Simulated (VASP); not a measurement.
# Be3Fe (Pm-3m) in VASP: further runs, part 2 of 2

VASP 6.6.1.

## (3) Single point, PBEsol+D3(BJ), collinear spin, ferromagnetic start

Contents of INCAR:

```
ALGO = Normal ; EDIFF = 1E-7
ENCUT = 520 ; GGA = PS
ISIF = 2 ; ISMEAR = -1
ISPIN = 2 ; IVDW = 12
LASPH = T ; LCHARG = T
LELF = T ; LMAXMIX = 4
LORBIT = 11 ; LREAL = F
LVHAR = T ; LWAVE = F
MAGMOM = -0.03 -0.03 -0.03 0.86 ; NBANDS = 19
NELM = 150 ; NUPDOWN = 0.7
PREC = Accurate ; SIGMA = 0.1
```

Contents of KPOINTS:

```
k-points
0
Gamma
  8 8 8
```

Contents of POSCAR:

```
Be3Fe
1.0
    3.2390011100      0.0000000000      0.0000000000
    0.0000000000      3.2390011100      0.0000000000
    0.0000000000      0.0000000000      3.2390011100
Be Fe
3 1
Direct
    0.0000000000      0.5000000000      0.5000000000
    0.5000000000      0.0000000000      0.5000000000
    0.5000000000      0.5000000000      0.0000000000
    0.0000000000      0.0000000000      0.0000000000
```

Potentials or basis: VASP PAW PBE potentials, release 64 (Be, Fe).

On the command line:

```sh
$ cat potpaw_PBE.64/Be/POTCAR potpaw_PBE.64/Fe/POTCAR > POTCAR
$ mpirun -np 1 vasp_std > vasp.out
```

OUTCAR:

```text
EDIFF = 1E-7
   ENCUT = 520
   GGA = PS
   ISIF = 2
   ISMEAR = -1
   ISPIN = 2
   IVDW = 12
   LASPH = T
   LORBIT = 11
   LREAL = F
   NELM = 150
   NUPDOWN = 0.7
   PREC = Accurate
 IVDW          = 12

 ion  position               nearest neighbor table
   1  0.000  0.500  0.500-   2 2.29   3 2.29   4 2.29   3 2.29   4 2.29   2 2.29   4 2.29   4 2.29
                             2 2.29   3 2.29   3 2.29   2 2.29
   2  0.500  0.000  0.500-   1 2.29   3 2.29   4 2.29   3 2.29   4 2.29   1 2.29   3 2.29   3 2.29
                             1 2.29   4 2.29   4 2.29   1 2.29
   3  0.500  0.500  0.000-   1 2.29   2 2.29   4 2.29   1 2.29   2 2.29   2 2.29   4 2.29   2 2.29
                             1 2.29   4 2.29   1 2.29   4 2.29
   4  0.000  0.000  0.000-   1 2.29   2 2.29   3 2.29   1 2.29   2 2.29   1 2.29   3 2.29   1 2.29
                             2 2.29   3 2.29   2 2.29   3 2.29

  LATTYP: Found a simple cubic cell.
 ALAT       =     3.2390011100

  Lattice vectors:

 A1 = (   3.2390011100,   0.0000000000,   0.0000000000)
 A2 = (   0.0000000000,   3.2390011100,   0.0000000000)
 A3 = (   0.0000000000,   0.0000000000,   3.2390011100)

Analysis of symmetry for initial positions (statically):
=====================================================================
 Subroutine PRICEL returns:
 Original cell was already a primitive cell.

 Routine SETGRP: Setting up the symmetry group for a
 simple cubic supercell.

 Subroutine GETGRP returns: Found 48 space group operations
 (whereof 48 operations were pure point group operations)
 out of a pool of 48 trial point group operations.

The static configuration has the point symmetry O_h .

Analysis of symmetry for dynamics (positions and initial velocities):
=====================================================================
 Subroutine PRICEL returns:
 Original cell was already a primitive cell.

 Routine SETGRP: Setting up the symmetry group for a
 simple cubic supercell.

 Subroutine GETGRP returns: Found 48 space group operations
 (whereof 48 operations were pure point group operations)
 out of a pool of 48 trial point group operations.

The dynamic configuration has the point symmetry O_h .

Analysis of structural, dynamic, and magnetic symmetry:
=====================================================================
 Subroutine PRICEL returns:
 Original cell was already a primitive cell.

 Routine SETGRP: Setting up the symmetry group for a
 simple cubic supercell.

 Subroutine GETGRP returns: Found 48 space group operations
 (whereof 48 operations were pure point group operations)
 out of a pool of 48 trial point group operations.

The overall configuration has the point symmetry O_h .

 Subroutine INISYM returns: Found 48 space group operations
 (whereof 48 operations are pure point group operations),
 and found     1 'primitive' translations

----------------------------------------------------------------------------------------

                                     Primitive cell

  volume of cell :      33.9808

  direct lattice vectors                    reciprocal lattice vectors
[... 87 lines left out ...]
   LSORBIT =      F    spin-orbit coupling
   LASPH  =      T    aspherical Exc in radial PAW
   ENCUT  =  520.0 eV  38.22 Ry    6.18 a.u.   6.02  6.02  6.02*2*pi/ulx,y,z
   NELM   =    150;   NELMIN=  2; NELMDL= -5     # of ELM steps
   EDIFF  = 0.1E-06   stopping-criterion for ELM
   LREAL  =      F    real-space projection
   EDIFFG = 0.1E-05   stopping-criterion for IOM
   NSW    =      0    number of steps for IOM
   IBRION =     -1    ionic relax: 0-MD 1-quasi-New 2-CG
   NFREE  =      0    steps in history (QN), initial steepest desc. (CG)
   ISIF   =      2    stress and relaxation
   ISYM   =      2    0-nonsym 1-usesym 2-fastsym
   POTIM  = 0.5000    time-step for ionic-motion
   TEBEG  =    0.0;   TEEND  =   0.0 temperature during run
   PSTRESS=    0.0 pullay stress
   NELECT =      14.0000    total number of electrons
   NUPDOWN=       0.7000    fix difference up-down
   EMIN   =  10.00;   EMAX   =-10.00  energy-range for DOS
   EFERMI =   0.00;   METHOD = LEGACY
   ISMEAR =    -1;   SIGMA  =   0.10  broadening in eV -4-tet -1-fermi 0-gaus
   EFERMI_NEDOS =   21; number of points for ismear=-14 and -15
   IALGO  =     38    algorithm
   IMIX   =      4    mixing-type and parameters
     AMIX     =   0.40;   BMIX     =  1.00
     AMIX_MAG =   1.60;   BMIX_MAG =  1.00
  volume/ion in A,a.u.               =       8.50        57.33
  Fermi-wavevector in a.u.,A,eV,Ry     =   1.218166  2.302000 20.190066  1.483928
  Thomas-Fermi vector in A             =   2.353462
   LORBIT       =     11    0 simple, 1 ext, 2 COOP (PROOUT), +10 PAW based schemes
   GGA     = PS    functional components
   LHFCALC =     F    Hartree Fock is set to
   AEXX    =    0.0000 exact exchange contribution
   IVDW    =    12    specifies the selected vdW correction
   LEPSILON=     F    determine dielectric tensor
   LRPA    =     F    only Hartree local field effects (RPA)
 spin polarized calculation
  energy-cutoff  :      520.00
  volume of cell :       33.98
 maximum number of plane-waves:       932
   NGX = 13   NGY = 13   NGZ = 13

 number of electron      14.0000002 magnetization       0.7000026

 Free energy of the ion-electron system (eV)
  ---------------------------------------------------
  ext. energy  EPLUGINS =         0.00000000
  ---------------------------------------------------
  free energy    TOTEN  =       -21.69230066 eV

  energy without entropy =      -21.59675705  energy(sigma->0) =      -21.64452886

 E-fermi :   6.6328     XC(G=0): -11.5879

 val. band max:        6.6321603180   @ k =   0.3750   0.2500   0.0000
 cond. band min:       6.4002987394   @ k =   0.3750   0.3750   0.0000
 fundamental gap:     -0.2318615786
 Fermi energy:         6.3952001340

 spin component 1

 k-point     1 :       0.0000    0.0000    0.0000
  band No.  band energies     occupation
      1      -3.7509      1.00000
      2       3.5073      1.00000
      3       3.5073      1.00000
      4       5.3490      0.99997
      5       5.3490      0.99997
      6       5.3490      0.99997
[... 517 lines left out ...]
     18      22.5866      0.00000
     19      24.0641      0.00000

 [... further k-points ...]

 spin component 2

 k-point     1 :       0.0000    0.0000    0.0000
  band No.  band energies     occupation
      1      -3.7624      1.00000
      2       4.2426      1.00000
      3       4.2427      1.00000
      4       5.8193      0.99971
      5       5.8193      0.99971
      6       5.8193      0.99971
[... 517 lines left out ...]
     18      22.5749      0.00000
     19      24.2477      0.00000

 [... further k-points ...]

------------------------ aborting loop because EDIFF is reached ----------------------------------------

 Edisp (eV)   -1.17584

 E8    (eV) :    -0.6994

  FORCE on cell =-STRESS in cart. coord.  units (eV):
  Direction    XX          YY          ZZ          XY          YZ          ZX
  --------------------------------------------------------------------------------------
  -------------------------------------------------------------------------------------
  Total      -2.23245    -2.23245    -2.23245     0.00000     0.00000    -0.00000
  in kB    -105.25880  -105.25880  -105.25880     0.00000     0.00000    -0.00000
  external pressure =     -105.26 kB  Pullay stress =        0.00 kB

 VOLUME and BASIS-vectors are now :
 -----------------------------------------------------------------------------
  energy-cutoff  :      520.00
  volume of cell :       33.98
      direct lattice vectors                 reciprocal lattice vectors
     3.239001110  0.000000000  0.000000000     0.308737159  0.000000000  0.000000000
     0.000000000  3.239001110  0.000000000     0.000000000  0.308737159  0.000000000
     0.000000000  0.000000000  3.239001110     0.000000000  0.000000000  0.308737159

 POSITION                                       TOTAL-FORCE (eV/Angst)
 -----------------------------------------------------------------------------------
      0.00000      1.61950      1.61950         0.000000      0.000000      0.000000
      1.61950      0.00000      1.61950         0.000000      0.000000      0.000000
      1.61950      1.61950      0.00000         0.000000      0.000000      0.000000
      0.00000      0.00000      0.00000         0.000000      0.000000      0.000000
 -----------------------------------------------------------------------------------
    total drift:                               -0.000000      0.000000      0.000000

  FREE ENERGIE OF THE ION-ELECTRON SYSTEM (eV)
  ---------------------------------------------------
  free  energy   TOTEN  =       -22.8681416337 eV

  energy  without entropy=      -22.7725980280  energy(sigma->0) =      -22.82036983

 total charge

# of ion       s       p       d       tot
------------------------------------------
    1        0.444   0.731   0.000   1.175
    2        0.444   0.731   0.000   1.175
    3        0.444   0.731   0.000   1.175
    4        0.461   0.575   6.496   7.532
--------------------------------------------------
tot          1.792   2.769   6.496  11.058

 magnetization (x)

# of ion       s       p       d       tot
------------------------------------------
    1       -0.006  -0.020   0.000  -0.026
    2       -0.006  -0.020   0.000  -0.026
    3       -0.006  -0.020   0.000  -0.026
    4        0.012  -0.001   0.789   0.800
--------------------------------------------------
tot         -0.006  -0.061   0.789   0.723
```

OSZICAR:

```text
N       E                     dE             d eps       ncg     rms          rms(c)
DAV:   1     0.405539940111E+02    0.40554E+02   -0.56876E+03  2732   0.704E+02
DAV:   2    -0.232085351923E+02   -0.63763E+02   -0.54729E+02  2721   0.163E+02
DAV:   3    -0.264033149995E+02   -0.31948E+01   -0.30151E+01  3360   0.399E+01
DAV:   4    -0.264378047670E+02   -0.34490E-01   -0.34333E-01  3081   0.384E+00
DAV:   5    -0.264380273084E+02   -0.22254E-03   -0.22252E-03  3131   0.358E-01    0.220E+01
DAV:   6    -0.419375253873E+02   -0.15499E+02   -0.99330E+01  2968   0.131E+02    0.477E+01
DAV:   7    -0.217312058295E+02    0.20206E+02   -0.52356E+01  3234   0.899E+01    0.688E+00
DAV:   8    -0.217130634038E+02    0.18142E-01   -0.12429E+00  3537   0.941E+00    0.384E+00
DAV:   9    -0.217029227474E+02    0.10141E-01   -0.10202E-01  3246   0.410E+00    0.230E+00
DAV:  10    -0.216928541691E+02    0.10069E-01   -0.17689E-02  3672   0.148E+00    0.947E-01
DAV:  11    -0.216923984873E+02    0.45568E-03   -0.31708E-03  3619   0.715E-01    0.588E-01
DAV:  12    -0.216923498517E+02    0.48636E-04   -0.84715E-04  3291   0.383E-01    0.277E-01
DAV:  13    -0.216923003350E+02    0.49517E-04   -0.14417E-04  3255   0.150E-01    0.609E-02
DAV:  14    -0.216923019071E+02   -0.15720E-05   -0.93962E-06  3317   0.333E-02    0.306E-02
DAV:  15    -0.216923009838E+02    0.92326E-06   -0.10529E-06  3345   0.109E-02    0.149E-02
DAV:  16    -0.216923006755E+02    0.30830E-06   -0.56623E-07  2850   0.648E-03    0.272E-03
DAV:  17    -0.216923006595E+02    0.16054E-07   -0.11454E-07  1534   0.389E-03
   1 F= -.22868142E+02 E0= -.22820370E+02  d E =-.955436E-01  mag=     0.7000
```

It used 73 s of CPU time on 1 thread of AMD EPYC 7R13 Processor (Zen 3) (shared host).

What came out:

```
Free energy                                           : -22.8681 eV
Pressure                                              : -10.5 GPa
Net moment                                            : 0.70 μB per cell
Site moments                                          : Be -0.03; Fe +0.80 μB
Valence electrons inside the program's atomic spheres : Be 1.18; Fe 7.53
Dispersion energy per atom                            : -0.294 eV
```

Caveat: the cell stands under tension; the PAW data sets were made with another functional, which shifts forces and pressure a little; the total moment is fixed, so each spin has its own Fermi level.

## (4) Single point, PBEsol+D3(BJ), collinear spin, ferromagnetic start

Contents of INCAR:

```
PREC = Accurate
ENCUT = 520
EDIFF = 1E-6
ISMEAR = -1
SIGMA = 0.1
LREAL = F
LASPH = T
NELM = 150
ALGO = Normal
ISIF = 2
LWAVE = F
LCHARG = F
ISPIN = 2
MAGMOM = -0.02 -0.02 -0.02 1.56
LORBIT = 11
NUPDOWN = 1.4
LMAXMIX = 4
GGA = PS
IVDW = 12
NBANDS = 19
```

Contents of KPOINTS:

```
regular mesh
0
Gamma
  8 8 8
```

POSCAR is that of step 3.

Potentials or basis: VASP PAW PBE potentials, release 64 (Be, Fe).

On the command line:

```sh
$ cat potpaw_PBE.64/Be/POTCAR potpaw_PBE.64/Fe/POTCAR > POTCAR
$ mpirun -np 1 vasp_std > vasp.out
```

OUTCAR:

```text
PREC = Accurate
   ENCUT = 520
   EDIFF = 1E-6
   ISMEAR = -1
   LREAL = F
   LASPH = T
   NELM = 150
   ISIF = 2
   ISPIN = 2
   LORBIT = 11
   NUPDOWN = 1.4
   GGA = PS
   IVDW = 12
 IVDW          = 12

 ion  position               nearest neighbor table
   1  0.000  0.500  0.500-   2 2.29   3 2.29   4 2.29   3 2.29   4 2.29   2 2.29   4 2.29   4 2.29
                             2 2.29   3 2.29   3 2.29   2 2.29
   2  0.500  0.000  0.500-   1 2.29   3 2.29   4 2.29   3 2.29   4 2.29   1 2.29   3 2.29   3 2.29
[... 1295 lines left out ...]
      direct lattice vectors                 reciprocal lattice vectors
     3.239001110  0.000000000  0.000000000     0.308737159  0.000000000  0.000000000
     0.000000000  3.239001110  0.000000000     0.000000000  0.308737159  0.000000000
     0.000000000  0.000000000  3.239001110     0.000000000  0.000000000  0.308737159

 POSITION                                       TOTAL-FORCE (eV/Angst)
 -----------------------------------------------------------------------------------
      0.00000      1.61950      1.61950         0.000000      0.000000      0.000000
      1.61950      0.00000      1.61950         0.000000      0.000000      0.000000
      1.61950      1.61950      0.00000         0.000000      0.000000      0.000000
      0.00000      0.00000      0.00000         0.000000      0.000000      0.000000
 -----------------------------------------------------------------------------------
    total drift:                               -0.000000      0.000000      0.000000

  FREE ENERGIE OF THE ION-ELECTRON SYSTEM (eV)
  ---------------------------------------------------
  free  energy   TOTEN  =       -22.9462960330 eV

  energy  without entropy=      -22.8912262949  energy(sigma->0) =      -22.91876116

 total charge

# of ion       s       p       d       tot
------------------------------------------
    1        0.443   0.735   0.000   1.178
    2        0.443   0.735   0.000   1.178
    3        0.443   0.735   0.000   1.178
    4        0.470   0.590   6.453   7.513
--------------------------------------------------
tot          1.799   2.795   6.453  11.047

 magnetization (x)

# of ion       s       p       d       tot
------------------------------------------
    1       -0.009  -0.014   0.000  -0.023
    2       -0.009  -0.014   0.000  -0.023
    3       -0.009  -0.014   0.000  -0.023
    4        0.031   0.010   1.415   1.456
--------------------------------------------------
tot          0.003  -0.032   1.415   1.386
```

It used 54 s of CPU time on 1 thread of AMD EPYC 7R13 Processor (Zen 3), with other jobs on the host.

Results:

* Free energy: -22.9463 eV
* Pressure: -8.6 GPa
* Net moment: 1.40 μB per cell
* Site moments: Be -0.02; Fe +1.46 μB
* Valence electrons inside the program's atomic spheres: Be 1.18; Fe 7.51
* Dispersion energy per atom: -0.294 eV

Caveat: the cell stands under tension; the PAW data sets were made with another functional, which shifts forces and pressure a little; the total moment is fixed, so each spin has its own Fermi level.

## (5) The runs side by side

```csv
spin,fixed moment (μB),pressure (GPa),moment (μB)
"collinear, zero start",0.0,-11.3,0.00
"collinear, ferromagnetic start",0.7,-10.5,0.70
"collinear, ferromagnetic start",1.4,-8.6,1.40
```

Alike in all rows: task single point; level PBEsol+D3(BJ); potentials or basis VASP PAW PBE potentials, release 64 (Be, Fe); cell as given; k mesh 8 × 8 × 8; cutoff (eV) 520; smearing fermi-dirac 0.1 eV.

Caveats: the cell stands under tension; the PAW data sets were made with another functional, which shifts forces and pressure a little; the total moment is fixed, so each spin has its own Fermi level.

Absolute energies hang on the potentials; compare differences alone.
